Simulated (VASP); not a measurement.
# Y3Mg (Fm-3m) in VASP: a series of runs

Y3Mg is run at these levels: PBEsol; tasks: single point.

Everything below comes from runs of VASP 6.6.1. Logs are shortened: lines on timing, memory, paths and dates and some standing lists are left out, and cuts for length are marked.

### 1 The cell of the first run

It takes space group Fm-3m (No. 225, cubic). The conventional cell has a = 7.837 Å, b = 7.837 Å, c = 7.837 Å, α = 90.00°, β = 90.00°, γ = 90.00°. Y (site symmetry m-3m) has 8 Y at 3.39 Å and 6 Mg at 3.92 Å within 4.5 Å. Y (site symmetry -43m) has 10 Y at 3.39 to 3.92 Å and 4 Mg at 3.39 Å within 4.5 Å. Mg (site symmetry m-3m) has 14 Y at 3.39 to 3.92 Å within 4.5 Å.

### 2 Single point, PBEsol

The input, INCAR:

```
SYSTEM = Y3Mg
ALGO = Normal ; EDIFF = 1E-6
ENCUT = 600 ; GGA = PS
GGA_COMPAT = .False. ; ISIF = 2
ISMEAR = 0 ; LASPH = .True.
LCHARG = .True. ; LELF = .True.
LREAL = .False. ; LVHAR = .True.
LWAVE = .False. ; NBANDS = 26
NELM = 120 ; PREC = Accurate
SIGMA = 0.1
```

The input, KPOINTS:

```
k-points
0
Gamma
  6 6 6
  0 0 0
```

The input, POSCAR:

```
Y3Mg
1.0
    5.5416650000      0.0000000000      0.0000000000
    2.7708325000      4.7992226693      0.0000000000
    2.7708325000      1.5997408898      4.5247505251
Y Mg
3 1
Direct
    0.5000000000      0.5000000000      0.5000000000
    0.2500000000      0.2500000000      0.2500000000
    0.7500000000      0.7500000000      0.7500000000
    0.0000000000      0.0000000000      0.0000000000
```

Potentials or basis: VASP PAW PBE potentials, release 64 (Y_sv, Mg).

Launch:

```bash
cat potpaw_PBE.64/Y_sv/POTCAR potpaw_PBE.64/Mg/POTCAR > POTCAR
mpirun -np 1 vasp_std > vasp.out
```

OUTCAR:

```text
SYSTEM = Y3Mg
   EDIFF = 1E-6
   ENCUT = 600
   GGA = PS
   ISIF = 2
   ISMEAR = 0
   LASPH = .True.
   LREAL = .False.
   NELM = 120
   PREC = Accurate

 ion  position               nearest neighbor table
   1  0.500  0.500  0.500-   2 3.39   3 3.39   2 3.39   3 3.39   2 3.39   3 3.39   3 3.39   2 3.39
                             4 3.92   4 3.92   4 3.92   4 3.92   4 3.92   4 3.92
   2  0.250  0.250  0.250-   4 3.39   1 3.39   4 3.39   1 3.39   1 3.39   4 3.39   1 3.39   4 3.39
                             3 3.92   3 3.92   3 3.92   3 3.92   3 3.92   3 3.92
   3  0.750  0.750  0.750-   1 3.39   4 3.39   1 3.39   4 3.39   1 3.39   4 3.39   4 3.39   1 3.39
                             2 3.92   2 3.92   2 3.92   2 3.92   2 3.92   2 3.92
   4  0.000  0.000  0.000-   3 3.39   2 3.39   3 3.39   2 3.39   2 3.39   3 3.39   2 3.39   3 3.39
                             1 3.92   1 3.92   1 3.92   1 3.92   1 3.92   1 3.92

  LATTYP: Found a face centered cubic cell.
 ALAT       =     7.8370978012

  Lattice vectors:

 A1 = (   5.5416650000,   0.0000000000,   0.0000000000)
 A2 = (   2.7708325000,   4.7992226693,   0.0000000000)
 A3 = (   2.7708325000,   1.5997408898,   4.5247505251)

Analysis of symmetry for initial positions (statically):
=====================================================================
 Subroutine PRICEL returns:
 Original cell was already a primitive cell.

 Routine SETGRP: Setting up the symmetry group for a
 face centered cubic supercell.

 Subroutine GETGRP returns: Found 48 space group operations
 (whereof 48 operations were pure point group operations)
 out of a pool of 48 trial point group operations.

The static configuration has the point symmetry O_h .

Analysis of symmetry for dynamics (positions and initial velocities):
=====================================================================
 Subroutine PRICEL returns:
 Original cell was already a primitive cell.

 Routine SETGRP: Setting up the symmetry group for a
 face centered cubic supercell.

 Subroutine GETGRP returns: Found 48 space group operations
 (whereof 48 operations were pure point group operations)
 out of a pool of 48 trial point group operations.

The dynamic configuration has the point symmetry O_h .

 Subroutine INISYM returns: Found 48 space group operations
 (whereof 48 operations are pure point group operations),
 and found     1 'primitive' translations

----------------------------------------------------------------------------------------

                                     Primitive cell

  volume of cell :     120.3388

  direct lattice vectors                    reciprocal lattice vectors
     5.541665000  0.000000000  0.000000000     0.180451182 -0.104183539 -0.073668887
     2.770832500  4.799222669  0.000000000     0.000000000  0.208367077 -0.073668887
     2.770832500  1.599740890  4.524750525     0.000000000  0.000000000  0.221006660

  length of vectors
     5.541665000  5.541665000  5.541665000     0.221006660  0.221006660  0.221006660

  position of ions in fractional coordinates (direct lattice)
     0.500000000  0.500000000  0.500000000
     0.250000000  0.250000000  0.250000000
     0.750000000  0.750000000  0.750000000
     0.000000000  0.000000000  0.000000000

  ion indices of the primitive-cell ions
   primitive index   ion index
                 1           1
                 2           2
                 3           3
                 4           4

----------------------------------------------------------------------------------------

 KPOINTS: k-points

Automatic generation of k-mesh.
 Grid dimensions read from file:
 generate k-points for:    6    6    6

 Generating k-lattice:

  Cartesian coordinates                     Fractional coordinates (reciprocal lattice)
     0.030075197 -0.017363923 -0.012278148     0.166666667  0.000000000  0.000000000
     0.000000000  0.034727846 -0.012278148     0.000000000  0.166666667  0.000000000
     0.000000000  0.000000000  0.036834443     0.000000000  0.000000000  0.166666667

  Length of vectors
     0.036834443  0.036834443  0.036834443

  Shift w.r.t. Gamma in fractional coordinates (k-lattice)
     0.000000000  0.000000000  0.000000000

 Subroutine IBZKPT returns following result:
 ===========================================

 Found     16 irreducible k-points:

 Following reciprocal coordinates:
            Coordinates               Weight
  0.000000  0.000000  0.000000      1.000000
  0.166667  0.000000  0.000000      8.000000
  0.333333  0.000000  0.000000      8.000000
  0.500000  0.000000  0.000000      4.000000
  0.166667  0.166667  0.000000      6.000000
  0.333333  0.166667  0.000000     24.000000
[... 8 lines left out ...]
 -0.333333  0.333333  0.166667     24.000000
 -0.333333  0.500000  0.166667     12.000000
   k-points           NKPTS =     16   k-points in BZ     NKDIM =     16   number of bands    NBANDS=     26
   number of dos      NEDOS =    301   number of ions     NIONS =      4
   total plane-waves  NPLWV = 110592
   dimension x,y,z NGX =    48 NGY =   48 NGZ =   48
   dimension x,y,z NGXF=    96 NGYF=   96 NGZF=   96
   ions per type =               3   1
   NGX,Y,Z   is equivalent  to a cutoff of  14.40, 14.40, 14.40 a.u.
   NGXF,Y,Z  is equivalent  to a cutoff of  28.80, 28.80, 28.80 a.u.
 SYSTEM =  Y3Mg
   PREC   = accura    normal or accurate (medium, high low for compatibility)
   ISTART =      0    job   : 0-new  1-cont  2-samecut
   ICHARG =      2    charge: 1-file 2-atom 10-const
   ISPIN  =      1    spin polarized calculation?
   LNONCOLLINEAR =      F non collinear calculations
   LSORBIT =      F    spin-orbit coupling
   LASPH  =      T    aspherical Exc in radial PAW
   ENCUT  =  600.0 eV  44.10 Ry    6.64 a.u.  11.07 11.07 11.07*2*pi/ulx,y,z
   NELM   =    120;   NELMIN=  2; NELMDL= -5     # of ELM steps
   EDIFF  = 0.1E-05   stopping-criterion for ELM
   LREAL  =      F    real-space projection
   EDIFFG = 0.1E-04   stopping-criterion for IOM
   NSW    =      0    number of steps for IOM
   IBRION =     -1    ionic relax: 0-MD 1-quasi-New 2-CG
   NFREE  =      0    steps in history (QN), initial steepest desc. (CG)
   ISIF   =      2    stress and relaxation
   ISYM   =      2    0-nonsym 1-usesym 2-fastsym
   POTIM  = 0.5000    time-step for ionic-motion
   TEBEG  =    0.0;   TEEND  =   0.0 temperature during run
   PSTRESS=    0.0 pullay stress
   NELECT =      35.0000    total number of electrons
   NUPDOWN=      -1.0000    fix difference up-down
   EMIN   =  10.00;   EMAX   =-10.00  energy-range for DOS
   EFERMI =   0.00;   METHOD = LEGACY
   ISMEAR =     0;   SIGMA  =   0.10  broadening in eV -4-tet -1-fermi 0-gaus
   EFERMI_NEDOS =   21; number of points for ismear=-14 and -15
   IALGO  =     38    algorithm
   IMIX   =      4    mixing-type and parameters
     AMIX     =   0.40;   BMIX     =  1.00
     AMIX_MAG =   1.60;   BMIX_MAG =  1.00
  volume/ion in A,a.u.               =      30.08       203.02
  Fermi-wavevector in a.u.,A,eV,Ry     =   1.084665  2.049719 16.007226  1.176498
  Thomas-Fermi vector in A             =   2.220760
   LORBIT       =      0    0 simple, 1 ext, 2 COOP (PROOUT), +10 PAW based schemes
   GGA     = PS    functional components
   LHFCALC =     F    Hartree Fock is set to
   AEXX    =    0.0000 exact exchange contribution
   IVDW    =     0    specifies the selected vdW correction
   LEPSILON=     F    determine dielectric tensor
   LRPA    =     F    only Hartree local field effects (RPA)
 non-spin polarized calculation
 Gauss-broadening in eV      SIGMA  =   0.10
  energy-cutoff  :      600.00
  volume of cell :      120.34
 maximum number of plane-waves:      4044
 NGX is ok and might be reduce to    48
   NGX = 23   NGY = 23   NGZ = 23

 number of electron      35.0000002 magnetization

 Free energy of the ion-electron system (eV)
  ---------------------------------------------------
  ext. energy  EPLUGINS =         0.00000000
  ---------------------------------------------------
  free energy    TOTEN  =       -21.94824491 eV

  energy without entropy =      -21.92075338  energy(sigma->0) =      -21.93449915

 E-fermi :   2.9369     XC(G=0):  -9.3795

 val. band max:        2.8935005542   @ k =   0.3333   0.1667   0.0000
 cond. band min:       2.9481373254   @ k =   0.3333   0.0000   0.0000
 fundamental gap:      0.0546367713
 Fermi energy:         2.9369310484

 k-point     1 :       0.0000    0.0000    0.0000
  band No.  band energies     occupation
      1     -39.9161      2.00000
      2     -39.8227      2.00000
      3     -39.7948      2.00000
      4     -20.0328      2.00000
      5     -20.0328      2.00000
      6     -20.0328      2.00000
[... 18 lines left out ...]
     25       6.0863      0.00000
     26       6.8683      0.00000

 k-point     2 :       0.1667    0.0000    0.0000
  band No.  band energies     occupation
      1     -39.9099      2.00000
      2     -39.8241      2.00000
      3     -39.7997      2.00000
      4     -20.0546      2.00000
      5     -20.0515      2.00000
      6     -20.0515      2.00000
[... 18 lines left out ...]
     25       6.5572      0.00000
     26       6.7723      0.00000

 k-point     3 :       0.3333    0.0000    0.0000
  band No.  band energies     occupation
      1     -39.8949      2.00000
      2     -39.8284      2.00000
      3     -39.8106      2.00000
      4     -20.0799      2.00000
      5     -20.0799      2.00000
      6     -20.0602      2.00000
[... 18 lines left out ...]
     25       6.7110      0.00000
     26       6.7180      0.00000

 k-point     4 :       0.5000    0.0000    0.0000
  band No.  band energies     occupation
      1     -39.8849      2.00000
      2     -39.8332      2.00000
      3     -39.8159      2.00000
      4     -20.0917      2.00000
      5     -20.0917      2.00000
      6     -20.0484      2.00000
[... 18 lines left out ...]
     25       6.5517      0.00000
     26       6.5530      0.00000

 k-point     5 :       0.1667    0.1667    0.0000
  band No.  band energies     occupation
      1     -39.9078      2.00000
      2     -39.8244      2.00000
      3     -39.8016      2.00000
      4     -20.0767      2.00000
      5     -20.0767      2.00000
      6     -20.0226      2.00000
[... 18 lines left out ...]
     25       6.3535      0.00000
     26       6.5390      0.00000

 k-point     6 :       0.3333    0.1667    0.0000
  band No.  band energies     occupation
      1     -39.8953      2.00000
      2     -39.8272      2.00000
      3     -39.8115      2.00000
      4     -20.1050      2.00000
      5     -20.0986      2.00000
      6     -20.0308      2.00000
[... 195 lines left out ...]
 k-point    13 :       0.5000    0.5000    0.0000
  band No.  band energies     occupation
      1     -39.8679      2.00000
      2     -39.8366      2.00000
      3     -39.8296      2.00000
      4     -20.1606      2.00000
      5     -20.1606      2.00000
      6     -19.9310      2.00000
[... 18 lines left out ...]
     25       6.2771      0.00000
     26       6.3015      0.00000

 k-point    14 :       0.5000    0.3333    0.1667
  band No.  band energies     occupation
      1     -39.8823      2.00000
      2     -39.8296      2.00000
      3     -39.8221      2.00000
      4     -20.1344      2.00000
      5     -20.0995      2.00000
      6     -20.0347      2.00000
[... 18 lines left out ...]
     25       5.5746      0.00000
     26       6.3542      0.00000

 k-point    15 :      -0.3333    0.3333    0.1667
  band No.  band energies     occupation
      1     -39.8733      2.00000
      2     -39.8331      2.00000
      3     -39.8276      2.00000
      4     -20.1475      2.00000
      5     -20.0704      2.00000
      6     -20.0601      2.00000
[... 18 lines left out ...]
     25       5.8539      0.00000
     26       6.1075      0.00000

 k-point    16 :      -0.3333    0.5000    0.1667
  band No.  band energies     occupation
      1     -39.8678      2.00000
      2     -39.8349      2.00000
      3     -39.8313      2.00000
      4     -20.1640      2.00000
      5     -20.1125      2.00000
      6     -19.9963      2.00000
[... 18 lines left out ...]
     25       5.5670      0.00000
     26       6.2039      0.00000

------------------------ aborting loop because EDIFF is reached ----------------------------------------

  FORCE on cell =-STRESS in cart. coord.  units (eV):
  Direction    XX          YY          ZZ          XY          YZ          ZX
  --------------------------------------------------------------------------------------
  -------------------------------------------------------------------------------------
  Total       -1.4330166     -1.4330166     -1.4330166     -0.0000000     -0.0000000     -0.0000000
  in kB      -19.0790168    -19.0790168    -19.0790168     -0.0000000     -0.0000000     -0.0000000
  external PRESSURE =     -19.0790168 kB  Pullay stress =       0.0000000 kB

 VOLUME and BASIS-vectors are now :
 -----------------------------------------------------------------------------
  energy-cutoff  :      600.00
  volume of cell :      120.34
      direct lattice vectors                 reciprocal lattice vectors
     5.541665000  0.000000000  0.000000000     0.180451182 -0.104183539 -0.073668887
     2.770832500  4.799222669  0.000000000     0.000000000  0.208367077 -0.073668887
     2.770832500  1.599740890  4.524750525     0.000000000  0.000000000  0.221006660

 POSITION                                       TOTAL-FORCE (eV/Angst)
 -----------------------------------------------------------------------------------
      5.54167      3.19948      2.26238        -0.000000      0.000000      0.000000
      2.77083      1.59974      1.13119         0.000000     -0.000000     -0.000000
      8.31250      4.79922      3.39356        -0.000000     -0.000000      0.000000
      0.00000      0.00000      0.00000        -0.000000      0.000000      0.000000
 -----------------------------------------------------------------------------------
    total drift:                               -0.000000     -0.000000     -0.000000

  FREE ENERGIE OF THE ION-ELECTRON SYSTEM (eV)
  ---------------------------------------------------
  free  energy   TOTEN  =       -21.9482449101 eV

  energy  without entropy=      -21.9207533839  energy(sigma->0) =      -21.93449915
```

Run time: 71 s. Hardware: 1 thread of Intel Xeon Platinum 8488C (Sapphire Rapids), shared host; peak memory 0.36 GiB.

What came out:

* Free energy: -21.9482 eV
* Pressure: -1.9 GPa

Levels at points of the mesh, in eV from the Fermi level:
| k point | band 14 | band 15 | band 16 | band 17 | band 18 | band 19 | band 20 | band 21 |
| --- | --- | --- | --- | --- | --- | --- | --- | --- |
| (0.00, 0.00, 0.00) | -1.04 | -1.04 | -0.72 | -0.72 | -0.72 | 0.40 | 0.40 | 0.40 |
| (0.50, 0.00, 0.00) | -3.06 | -0.95 | -0.95 | -0.13 | 0.17 | 0.17 | 0.42 | 0.42 |
| (0.50, 0.50, 0.00) | -2.59 | -1.66 | -1.55 | 0.23 | 0.23 | 0.37 | 0.41 | 0.41 |

Caveat: the PAW data sets were made with another functional, which shifts forces and pressure a little.

### 3 Single point, PBEsol

The input, INCAR:

```
PREC = Accurate ; ENCUT = 600
EDIFF = 1E-6 ; ISMEAR = 0
SIGMA = 0.1 ; LREAL = False
LASPH = True ; NELM = 120
ALGO = Normal ; ISIF = 2
LWAVE = False ; LCHARG = True
GGA = PS ; LELF = True
LVHAR = True ; NBANDS = 26
GGA_COMPAT = False
```

The input, KPOINTS:

```
Automatic mesh
0
Gamma
  6 6 6
```

POSCAR is that of step 2.

Potentials or basis: VASP PAW PBE potentials, release 64 (Y_sv, Mg).

Launch:

```bash
cat potpaw_PBE.64/Y_sv/POTCAR potpaw_PBE.64/Mg/POTCAR > POTCAR
mpirun -np 1 vasp_std > vasp.out
```

Run time: 66 s. Hardware: 1 thread of Intel Xeon Platinum 8488C (Sapphire Rapids), shared host; peak memory 0.36 GiB.

The run converged. Its results:

```
Free energy : -21.9482 eV
Pressure    : -1.9 GPa
```

Levels at points of the mesh, in eV from the Fermi level:
| k point | band 14 | band 15 | band 16 | band 17 | band 18 | band 19 | band 20 | band 21 |
| --- | --- | --- | --- | --- | --- | --- | --- | --- |
| (0.00, 0.00, 0.00) | -1.04 | -1.04 | -0.72 | -0.72 | -0.72 | 0.40 | 0.40 | 0.40 |
| (0.50, 0.00, 0.00) | -3.06 | -0.95 | -0.95 | -0.13 | 0.17 | 0.17 | 0.42 | 0.42 |
| (0.50, 0.50, 0.00) | -2.59 | -1.66 | -1.55 | 0.23 | 0.23 | 0.37 | 0.41 | 0.41 |

Caveat: the PAW data sets were made with another functional, which shifts forces and pressure a little.
